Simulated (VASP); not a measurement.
# YSi2 (P6/mmm) in VASP: further runs

Runs on YSi2. Level: PBEsol. Tasks: single point.

Everything below comes from runs of VASP 6.6.1. Logs are shortened: lines on timing, memory, paths and dates and some standing lists are left out, and cuts for length are marked.

## Step 1: The cell of the first run

It takes space group P6/mmm (No. 191, hexagonal). Conventional cell: a = 4.089 Å, b = 4.089 Å, c = 3.698 Å, α = 90.00°, β = 90.00°, γ = 120.00°. Y (site symmetry 6/mmm) has 12 Si at 3.00 Å and 2 Y at 3.70 Å within 3.9 Å. Si (site symmetry -6m2) has 3 Si at 2.36 Å and 6 Y at 3.00 Å within 3.1 Å.

## Step 2: Single point, PBEsol (17.85 Å³/atom)

File INCAR:

```
PREC = Accurate ; ENCUT = 520
EDIFF = 1E-6 ; ISMEAR = 1
SIGMA = 0.35 ; LREAL = False
LASPH = True ; NELM = 100
ALGO = Normal ; ISIF = 2
LWAVE = False ; LCHARG = False
GGA = PS ; NBANDS = 16
```

File KPOINTS:

```
regular mesh
0
Gamma
  12 12 12
```

File POSCAR:

```
YSi2
1.0
    4.0889004974      0.0000000000      0.0000000000
   -2.0444502487      3.5410917043      0.0000000000
    0.0000000000      0.0000000000      3.6980016098
Y Si
1 2
Direct
    0.0000000000      0.0000000000      0.0000000000
    0.3333333333      0.6666666667      0.5000000000
    0.6666666667      0.3333333333      0.5000000000
```

Potentials or basis: VASP PAW PBE potentials, release 64 (Y_sv, Si).

Launch:

```
$ cat potpaw_PBE.64/Y_sv/POTCAR potpaw_PBE.64/Si/POTCAR > POTCAR
$ mpirun -np 1 vasp_std > vasp.out
```

OUTCAR:

```text
PREC = Accurate
   ENCUT = 520
   EDIFF = 1E-6
   ISMEAR = 1
   LREAL = False
   LASPH = True
   NELM = 100
   ISIF = 2
   GGA = PS

 ion  position               nearest neighbor table
   1  0.000  0.000  0.000-   2 3.00   3 3.00   2 3.00   3 3.00   3 3.00   3 3.00   2 3.00   2 3.00
                             3 3.00   3 3.00   2 3.00   2 3.00
   2  0.333  0.667  0.500-   3 2.36   3 2.36   3 2.36   1 3.00   1 3.00   1 3.00   1 3.00   1 3.00
                             1 3.00
   3  0.667  0.333  0.500-   2 2.36   2 2.36   2 2.36   1 3.00   1 3.00   1 3.00   1 3.00   1 3.00
                             1 3.00

  LATTYP: Found a hexagonal cell.
 ALAT       =     4.0889004974
 C/A-ratio  =     0.9044000000

  Lattice vectors:

 A1 = (   4.0889004974,   0.0000000000,   0.0000000000)
 A2 = (  -2.0444502487,   3.5410917043,   0.0000000000)
 A3 = (   0.0000000000,   0.0000000000,   3.6980016098)

Analysis of symmetry for initial positions (statically):
=====================================================================
 Subroutine PRICEL returns:
 Original cell was already a primitive cell.

 Routine SETGRP: Setting up the symmetry group for a
 hexagonal supercell.

 Subroutine GETGRP returns: Found 24 space group operations
 (whereof 24 operations were pure point group operations)
 out of a pool of 24 trial point group operations.

The static configuration has the point symmetry D_6h.

Analysis of symmetry for dynamics (positions and initial velocities):
=====================================================================
 Subroutine PRICEL returns:
 Original cell was already a primitive cell.

 Routine SETGRP: Setting up the symmetry group for a
 hexagonal supercell.

 Subroutine GETGRP returns: Found 24 space group operations
 (whereof 24 operations were pure point group operations)
 out of a pool of 24 trial point group operations.

The dynamic configuration has the point symmetry D_6h.

 Subroutine INISYM returns: Found 24 space group operations
 (whereof 24 operations are pure point group operations),
 and found     1 'primitive' translations

----------------------------------------------------------------------------------------

                                     Primitive cell

  volume of cell :      53.5440

  direct lattice vectors                    reciprocal lattice vectors
     4.088900497  0.000000000  0.000000000     0.244564523  0.141199393  0.000000000
    -2.044450249  3.541091704  0.000000000     0.000000000  0.282398786  0.000000000
     0.000000000  0.000000000  3.698001610     0.000000000  0.000000000  0.270416324

  length of vectors
     4.088900497  4.088900497  3.698001610     0.282398786  0.282398786  0.270416324

  position of ions in fractional coordinates (direct lattice)
     0.000000000  0.000000000  0.000000000
     0.333333333  0.666666667  0.500000000
     0.666666667  0.333333333  0.500000000

  ion indices of the primitive-cell ions
   primitive index   ion index
                 1           1
                 2           2
                 3           3

----------------------------------------------------------------------------------------

 KPOINTS: regular mesh

Automatic generation of k-mesh.
 Grid dimensions read from file:
 generate k-points for:   12   12   12

 Generating k-lattice:

  Cartesian coordinates                     Fractional coordinates (reciprocal lattice)
     0.020380377  0.011766616  0.000000000     0.083333333  0.000000000  0.000000000
     0.000000000  0.023533232  0.000000000     0.000000000  0.083333333  0.000000000
     0.000000000  0.000000000  0.022534694     0.000000000  0.000000000  0.083333333

  Length of vectors
     0.023533232  0.023533232  0.022534694

  Shift w.r.t. Gamma in fractional coordinates (k-lattice)
     0.000000000  0.000000000  0.000000000

 Subroutine IBZKPT returns following result:
 ===========================================

 Found    133 irreducible k-points:

 Following reciprocal coordinates:
            Coordinates               Weight
[... 43 lines left out ...]

  energy without entropy =      -20.11110849  energy(sigma->0) =      -20.11392293

 E-fermi :   7.5620     XC(G=0): -10.9618

 val. band max:        7.5547773297   @ k =   0.0833   0.0000   0.1667
 cond. band min:       7.5838242317   @ k =   0.1667   0.0000   0.5000
 fundamental gap:      0.0290469020
 Fermi energy:         7.5619936385

 k-point     1 :       0.0000    0.0000    0.0000
  band No.  band energies     occupation
      1     -34.6901      2.00000
      2     -14.7652      2.00000
      3     -14.7652      2.00000
      4     -14.6966      2.00000
      5      -4.7021      2.00000
      6       3.7806      2.00000
[... 8 lines left out ...]
     15      12.0191     -0.00000
     16      12.0846     -0.00000

 k-point     2 :       0.0833    0.0000    0.0000
  band No.  band energies     occupation
      1     -34.6894      2.00000
      2     -14.7793      2.00000
      3     -14.7682      2.00000
      4     -14.6949      2.00000
      5      -4.6103      2.00000
      6       3.1862      2.00000
[... 8 lines left out ...]
     15      11.9870     -0.00000
     16      12.1704     -0.00000

 k-point     3 :       0.1667    0.0000    0.0000
  band No.  band energies     occupation
      1     -34.6875      2.00000
      2     -14.8172      2.00000
      3     -14.7762      2.00000
      4     -14.6902      2.00000
      5      -4.3406      2.00000
      6       2.1525      2.00000
[... 8 lines left out ...]
     15      11.8253     -0.00000
     16      12.5543     -0.00000

 k-point     4 :       0.2500    0.0000    0.0000
  band No.  band energies     occupation
      1     -34.6850      2.00000
      2     -14.8680      2.00000
      3     -14.7871      2.00000
      4     -14.6838      2.00000
      5      -3.9092      2.00000
      6       1.1015      2.00000
[... 8 lines left out ...]
     15      11.6162     -0.00000
     16      12.8482     -0.00000
[... 324 lines left out ...]
 k-point    22 :       0.1667    0.0000    0.0833
  band No.  band energies     occupation
      1     -34.6863      2.00000
      2     -14.8144      2.00000
      3     -14.7737      2.00000
      4     -14.7133      2.00000
      5      -4.2737      2.00000
      6       2.1961      2.00000
[... 8 lines left out ...]
     15      11.4222     -0.00000
     16      12.2083     -0.00000

 k-point    23 :       0.2500    0.0000    0.0833
  band No.  band energies     occupation
      1     -34.6838      2.00000
      2     -14.8646      2.00000
      3     -14.7845      2.00000
      4     -14.7061      2.00000
      5      -3.8526      2.00000
      6       1.1384      2.00000
[... 8 lines left out ...]
     15      11.7962     -0.00000
     16      12.7287     -0.00000

 k-point    24 :       0.3333    0.0000    0.0833
  band No.  band energies     occupation
      1     -34.6812      2.00000
      2     -14.9137      2.00000
      3     -14.7953      2.00000
      4     -14.6989      2.00000
      5      -3.2982      2.00000
      6       0.1383      2.00000
[... 8 lines left out ...]
     15      11.9802     -0.00000
     16      12.8204     -0.00000

 [... further k-points ...]
[... 5 lines left out ...]
  --------------------------------------------------------------------------------------
  -------------------------------------------------------------------------------------
  Total        0.5770284      0.5770284      2.2459989      0.0000000      0.0000000      0.0000000
  in kB       17.2662078     17.2662078     67.2061949      0.0000000      0.0000000      0.0000000
  external PRESSURE =      33.9128702 kB  Pullay stress =       0.0000000 kB

 VOLUME and BASIS-vectors are now :
 -----------------------------------------------------------------------------
  energy-cutoff  :      520.00
  volume of cell :       53.54
      direct lattice vectors                 reciprocal lattice vectors
     4.088900497  0.000000000  0.000000000     0.244564523  0.141199393  0.000000000
    -2.044450249  3.541091704  0.000000000     0.000000000  0.282398786  0.000000000
     0.000000000  0.000000000  3.698001610     0.000000000  0.000000000  0.270416324

 POSITION                                       TOTAL-FORCE (eV/Angst)
 -----------------------------------------------------------------------------------
      0.00000      0.00000      0.00000        -0.000000      0.000000     -0.000000
     -0.00000      2.36073      1.84900         0.000000      0.000000     -0.000000
      2.04445      1.18036      1.84900        -0.000000      0.000000      0.000000
 -----------------------------------------------------------------------------------
    total drift:                                0.000000     -0.000000      0.000000

  FREE ENERGIE OF THE ION-ELECTRON SYSTEM (eV)
  ---------------------------------------------------
  free  energy   TOTEN  =       -20.1153301478 eV

  energy  without entropy=      -20.1111084852  energy(sigma->0) =      -20.11392293
```

Run time: 3.1 min. Hardware: 1 thread of AMD EPYC 7R13, shared host; peak memory 0.27 GiB.

What came out:

* Free energy: -20.1153 eV
* Pressure: 3.4 GPa
* Band gap on the k mesh: zero (an odd number of electrons rules out a gap without spin polarisation)

Stress tensor (GPa, compression positive):
```
1.73 0.00 0.00
0.00 1.73 0.00
0.00 0.00 6.72
```

Levels at points of the mesh, in eV from the Fermi level:
| k point | band 6 | band 7 | band 8 | band 9 | band 10 | band 11 | band 12 | band 13 | band 14 | band 15 |
| --- | --- | --- | --- | --- | --- | --- | --- | --- | --- | --- |
| (0.00, 0.00, 0.00) | -3.78 | -3.78 | -1.60 | -1.45 | -1.42 | 0.97 | 0.97 | 2.84 | 2.84 | 4.46 |
| (0.50, 0.00, 0.00) | -8.95 | -4.00 | -2.91 | -1.89 | 1.58 | 1.88 | 2.57 | 2.91 | 3.45 | 3.67 |
| (0.00, 0.00, 0.50) | -6.24 | -2.54 | -2.54 | -1.54 | -1.54 | -0.08 | 0.38 | 0.38 | 2.07 | 4.54 |
| (0.50, 0.00, 0.50) | -7.55 | -4.70 | -3.63 | -3.38 | -0.14 | 3.58 | 3.60 | 4.00 | 4.23 | 5.02 |

Caveat: the cell stands under pressure; the PAW data sets were made with another functional, which shifts forces and pressure a little; an odd number of electrons without spin polarisation forces a metal; a magnetic or distorted state may lie lower.

## Step 3: Single point, PBEsol (17.85 Å³/atom)

File INCAR:

```
PREC     = Accurate       # precision mode
ENCUT    = 520            # plane-wave cutoff, eV
EDIFF    = 1E-6           # SCF threshold, eV
ISMEAR   = 1              # smearing method
SIGMA    = 0.35           # smearing width, eV
LREAL    = False          # projectors in reciprocal space
LASPH    = True           # aspherical terms in the spheres
NELM     = 100            # most SCF steps
ALGO     = Normal         # electronic algorithm
ISIF     = 2              # what is computed and relaxed
LWAVE    = False          # write WAVECAR
LCHARG   = False          # write CHGCAR
GGA      = PS             # functional
NBANDS   = 16             # bands
```

File KPOINTS:

```
Automatic mesh
0
Gamma
  12 12 12
```

File POSCAR:

```
YSi2
1.0
    4.1718803341      0.0000000000      0.0000000000
   -2.0859401670      3.6129543509      0.0000000000
    0.0000000000      0.0000000000      3.5523561045
Y Si
1 2
Direct
    0.0000000000      0.0000000000      0.0000000000
    0.3333333333      0.6666666667      0.5000000000
    0.6666666667      0.3333333333      0.5000000000
```

Potentials or basis: VASP PAW PBE potentials, release 64 (Y_sv, Si).

Launch:

```
$ cat potpaw_PBE.64/Y_sv/POTCAR potpaw_PBE.64/Si/POTCAR > POTCAR
$ mpirun -np 1 vasp_std > vasp.out
```

It took 2.7 min on 1 thread of AMD EPYC 7R13, shared host; peak memory 0.28 GiB.

The run converged. Its results:

| Item | Value |
| --- | --- |
| Free energy | -20.0080 eV |
| Pressure | 2.7 GPa |
| Band gap on the k mesh | zero (an odd number of electrons rules out a gap without spin polarisation) |

Stress tensor (GPa, compression positive):
```
-0.93  0.00  0.00
 0.00 -0.93  0.00
 0.00  0.00 10.11
```

Levels at points of the mesh, in eV from the Fermi level:
| k point | band 5 | band 6 | band 7 | band 8 | band 9 | band 10 | band 11 | band 12 | band 13 | band 14 |
| --- | --- | --- | --- | --- | --- | --- | --- | --- | --- | --- |
| (0.00, 0.00, 0.00) | -12.10 | -3.92 | -3.92 | -2.14 | -1.28 | -0.75 | 0.91 | 0.91 | 3.07 | 3.07 |
| (0.50, 0.00, 0.00) | -9.65 | -8.92 | -3.96 | -2.98 | -1.26 | 2.12 | 2.17 | 2.23 | 2.46 | 3.70 |
| (0.00, 0.00, 0.50) | -10.45 | -6.19 | -2.46 | -2.46 | -1.70 | -1.70 | -0.35 | 0.32 | 0.32 | 1.66 |
| (0.50, 0.00, 0.50) | -9.63 | -7.29 | -4.64 | -3.66 | -3.44 | -0.04 | 3.33 | 3.40 | 3.84 | 4.12 |

Caveat: the stress differs along the axes, from -1 to 10 GPa; the PAW data sets were made with another functional, which shifts forces and pressure a little; an odd number of electrons without spin polarisation forces a metal; a magnetic or distorted state may lie lower.

## Step 4: Single point, PBEsol (17.85 Å³/atom)

File INCAR:

```
SYSTEM = YSi2
ALGO = Normal ; EDIFF = 1E-6
ENCUT = 520 ; GGA = PS
ISIF = 2 ; ISMEAR = 1
LASPH = .TRUE. ; LCHARG = .FALSE.
LREAL = .FALSE. ; LWAVE = .FALSE.
NBANDS = 16 ; NELM = 100
PREC = Accurate ; SIGMA = 0.35
```

File KPOINTS:

```
k-points
0
G
  12 12 12
  0 0 0
```

File POSCAR:

```
YSi2
1.0
    3.8496717696      0.0000000000      0.0000000000
   -1.9248358848      3.3339135488      0.0000000000
    0.0000000000      0.0000000000      4.1718892968
Y Si
1 2
Direct
    0.0000000000      0.0000000000      0.0000000000
    0.3333333333      0.6666666667      0.5000000000
    0.6666666667      0.3333333333      0.5000000000
```

Launch:

```
$ cat potpaw_PBE.64/Y_sv/POTCAR potpaw_PBE.64/Si/POTCAR > POTCAR
$ mpirun -np 1 vasp_std > vasp.out
```

Wall time 3.1 min (1 thread of AMD EPYC 7R13, shared host); peak memory 0.28 GiB.

Results (log left out):

* Free energy: -19.9188 eV
* Pressure: 7.0 GPa
* Band gap on the k mesh: zero (an odd number of electrons rules out a gap without spin polarisation)

Stress tensor (GPa, compression positive):
```
12.59  0.00  0.00
 0.00 12.59  0.00
 0.00  0.00 -4.08
```

Levels at points of the mesh, in eV from the Fermi level:
```csv
k point,band 6,band 7,band 8,band 9,band 10,band 11,band 12,band 13,band 14,band 15
"(0.00, 0.00, 0.00)",-3.33,-3.33,-3.21,-2.05,0.06,1.18,1.18,2.49,2.49,3.26
"(0.50, 0.00, 0.00)",-9.16,-4.13,-3.35,-2.67,0.29,1.21,2.07,2.72,3.69,4.28
"(0.00, 0.00, 0.50)",-6.53,-2.63,-2.63,-0.90,-0.90,0.63,0.63,1.03,2.08,3.33
"(0.50, 0.00, 0.50)",-8.26,-4.75,-3.57,-3.33,-0.36,2.58,4.12,4.12,4.27,4.34
```

Caveat: the stress differs along the axes, from -4 to 13 GPa; the PAW data sets were made with another functional, which shifts forces and pressure a little; an odd number of electrons without spin polarisation forces a metal; a magnetic or distorted state may lie lower.

## Step 5: Single point, PBEsol (17.85 Å³/atom)

File INCAR:

```
SYSTEM = YSi2
PREC = Accurate
ENCUT = 520
EDIFF = 1E-6
ISMEAR = 1
SIGMA = 0.35
LREAL = .False.
LASPH = .True.
NELM = 100
ALGO = Normal
ISIF = 2
LWAVE = .False.
LCHARG = .False.
GGA = PS
NBANDS = 16
```

File KPOINTS:

```
Automatic mesh
0
Gamma
  12 12 12
  0 0 0
```

File POSCAR:

```
YSi2
1.0
    4.0075709592      0.0000000000      0.0000000000
   -2.0037854796      3.4706582582      0.0000000000
    0.0000000000      0.0000000000      3.8496189067
Y Si
1 2
Direct
    0.0000000000      0.0000000000      0.0000000000
    0.3333333333      0.6666666667      0.5000000000
    0.6666666667      0.3333333333      0.5000000000
```

Launch:

```
$ cat potpaw_PBE.64/Y_sv/POTCAR potpaw_PBE.64/Si/POTCAR > POTCAR
$ mpirun -np 1 vasp_std > vasp.out
```

It took 2.4 min on 1 thread of AMD EPYC 7R13, shared host; peak memory 0.27 GiB.

The run converged. Its results:

- Free energy: -20.1433 eV
- Pressure: 4.2 GPa
- Band gap on the k mesh: zero (an odd number of electrons rules out a gap without spin polarisation)

Stress tensor (GPa, compression positive):
```
4.52 0.00 0.00
0.00 4.52 0.00
0.00 0.00 3.48
```

Levels at points of the mesh, in eV from the Fermi level:
```tsv
k point	band 8	band 9	band 10	band 11	band 12	band 13
(0.00, 0.00, 0.00)	-2.08	-1.60	-1.06	1.05	1.05	2.67
(0.50, 0.00, 0.00)	-2.83	-2.44	1.10	1.60	2.97	3.01
(0.00, 0.00, 0.50)	-2.60	-1.35	-1.35	0.25	0.46	0.46
(0.50, 0.00, 0.50)	-3.60	-3.33	-0.23	3.69	3.77	4.13
```

Caveat: the cell stands under pressure; the PAW data sets were made with another functional, which shifts forces and pressure a little; an odd number of electrons without spin polarisation forces a metal; a magnetic or distorted state may lie lower.

## Step 6: Single point, PBEsol (17.85 Å³/atom)

File INCAR:

```
ALGO = Normal
EDIFF = 1E-7
ENCUT = 520
GGA = PS
ISIF = 2
ISMEAR = 1
LASPH = T
LCHARG = F
LREAL = F
LWAVE = F
NBANDS = 16
NELM = 100
PREC = Accurate
SIGMA = 0.35
```

File KPOINTS:

```
k-points
0
Gamma
  12 12 12
```

File POSCAR:

```
YSi2
1.0
    3.9278126505      0.0000000000      0.0000000000
   -1.9639063252      3.4015855366      0.0000000000
    0.0000000000      0.0000000000      4.0075472473
Y Si
1 2
Direct
    0.0000000000      0.0000000000      0.0000000000
    0.3333333333      0.6666666667      0.5000000000
    0.6666666667      0.3333333333      0.5000000000
```

Potentials or basis: VASP PAW PBE potentials, release 64 (Y_sv, Si).

Launch:

```
$ cat potpaw_PBE.64/Y_sv/POTCAR potpaw_PBE.64/Si/POTCAR > POTCAR
$ mpirun -np 1 vasp_std > vasp.out
```

It took 4 min on 1 thread of AMD EPYC 7R13, shared host; peak memory 0.28 GiB.

The run converged. Its results:

* Free energy: -20.0826 eV
* Pressure: 5.3 GPa
* Band gap on the k mesh: zero (an odd number of electrons rules out a gap without spin polarisation)

Stress tensor (GPa, compression positive):
```
 7.95  0.00  0.00
 0.00  7.95  0.00
 0.00  0.00 -0.14
```

Levels at points of the mesh, in eV from the Fermi level:
| k point | band 8 | band 9 | band 10 | band 11 | band 12 | band 13 |
| --- | --- | --- | --- | --- | --- | --- |
| (0.00, 0.00, 0.00) | -2.67 | -1.81 | -0.51 | 1.11 | 1.11 | 2.55 |
| (0.50, 0.00, 0.00) | -2.94 | -2.76 | 0.66 | 1.37 | 2.55 | 2.95 |
| (0.00, 0.00, 0.50) | -2.63 | -1.14 | -1.14 | 0.54 | 0.54 | 0.61 |
| (0.50, 0.00, 0.50) | -3.59 | -3.33 | -0.31 | 3.22 | 3.94 | 4.24 |

Caveat: the stress differs along the axes, from -0 to 8 GPa; the PAW data sets were made with another functional, which shifts forces and pressure a little; an odd number of electrons without spin polarisation forces a metal; a magnetic or distorted state may lie lower.

## Step 7: Overview

| cell | gap on the mesh (eV) | pressure (GPa) |
| --- | --- | --- |
| a = 4.089, b = 4.089, c = 3.698 Å, angles 90.0, 90.0, 120.0°, 3 atoms | none | 3.4 |
| a = 4.172, b = 4.172, c = 3.552 Å, angles 90.0, 90.0, 120.0°, 3 atoms | none | 2.7 |
| a = 3.850, b = 3.850, c = 4.172 Å, angles 90.0, 90.0, 120.0°, 3 atoms | none | 7.0 |
| a = 4.008, b = 4.008, c = 3.850 Å, angles 90.0, 90.0, 120.0°, 3 atoms | none | 4.2 |
| a = 3.928, b = 3.928, c = 4.008 Å, angles 90.0, 90.0, 120.0°, 3 atoms | none | 5.3 |

Alike in all rows: task single point; level PBEsol; potentials or basis VASP PAW PBE potentials, release 64 (Y_sv, Si); no spin polarisation; k mesh 12 × 12 × 12; cutoff (eV) 520; smearing methfessel-paxton 0.35 eV.

Caveats: the PAW data sets were made with another functional, which shifts forces and pressure a little; an odd number of electrons without spin polarisation forces a metal; a magnetic or distorted state may lie lower; the cell stands under pressure (at least some runs); the stress differs along the axes, from -1 to 10 GPa (at least some runs); the stress differs along the axes, from -4 to 13 GPa (at least some runs); the stress differs along the axes, from -0 to 8 GPa (at least some runs).

Total energies depend on the potentials used, so only differences within one code and one set of settings carry meaning.

The gap in the log of VASP goes by the Fermi energy; the results here count the filled bands.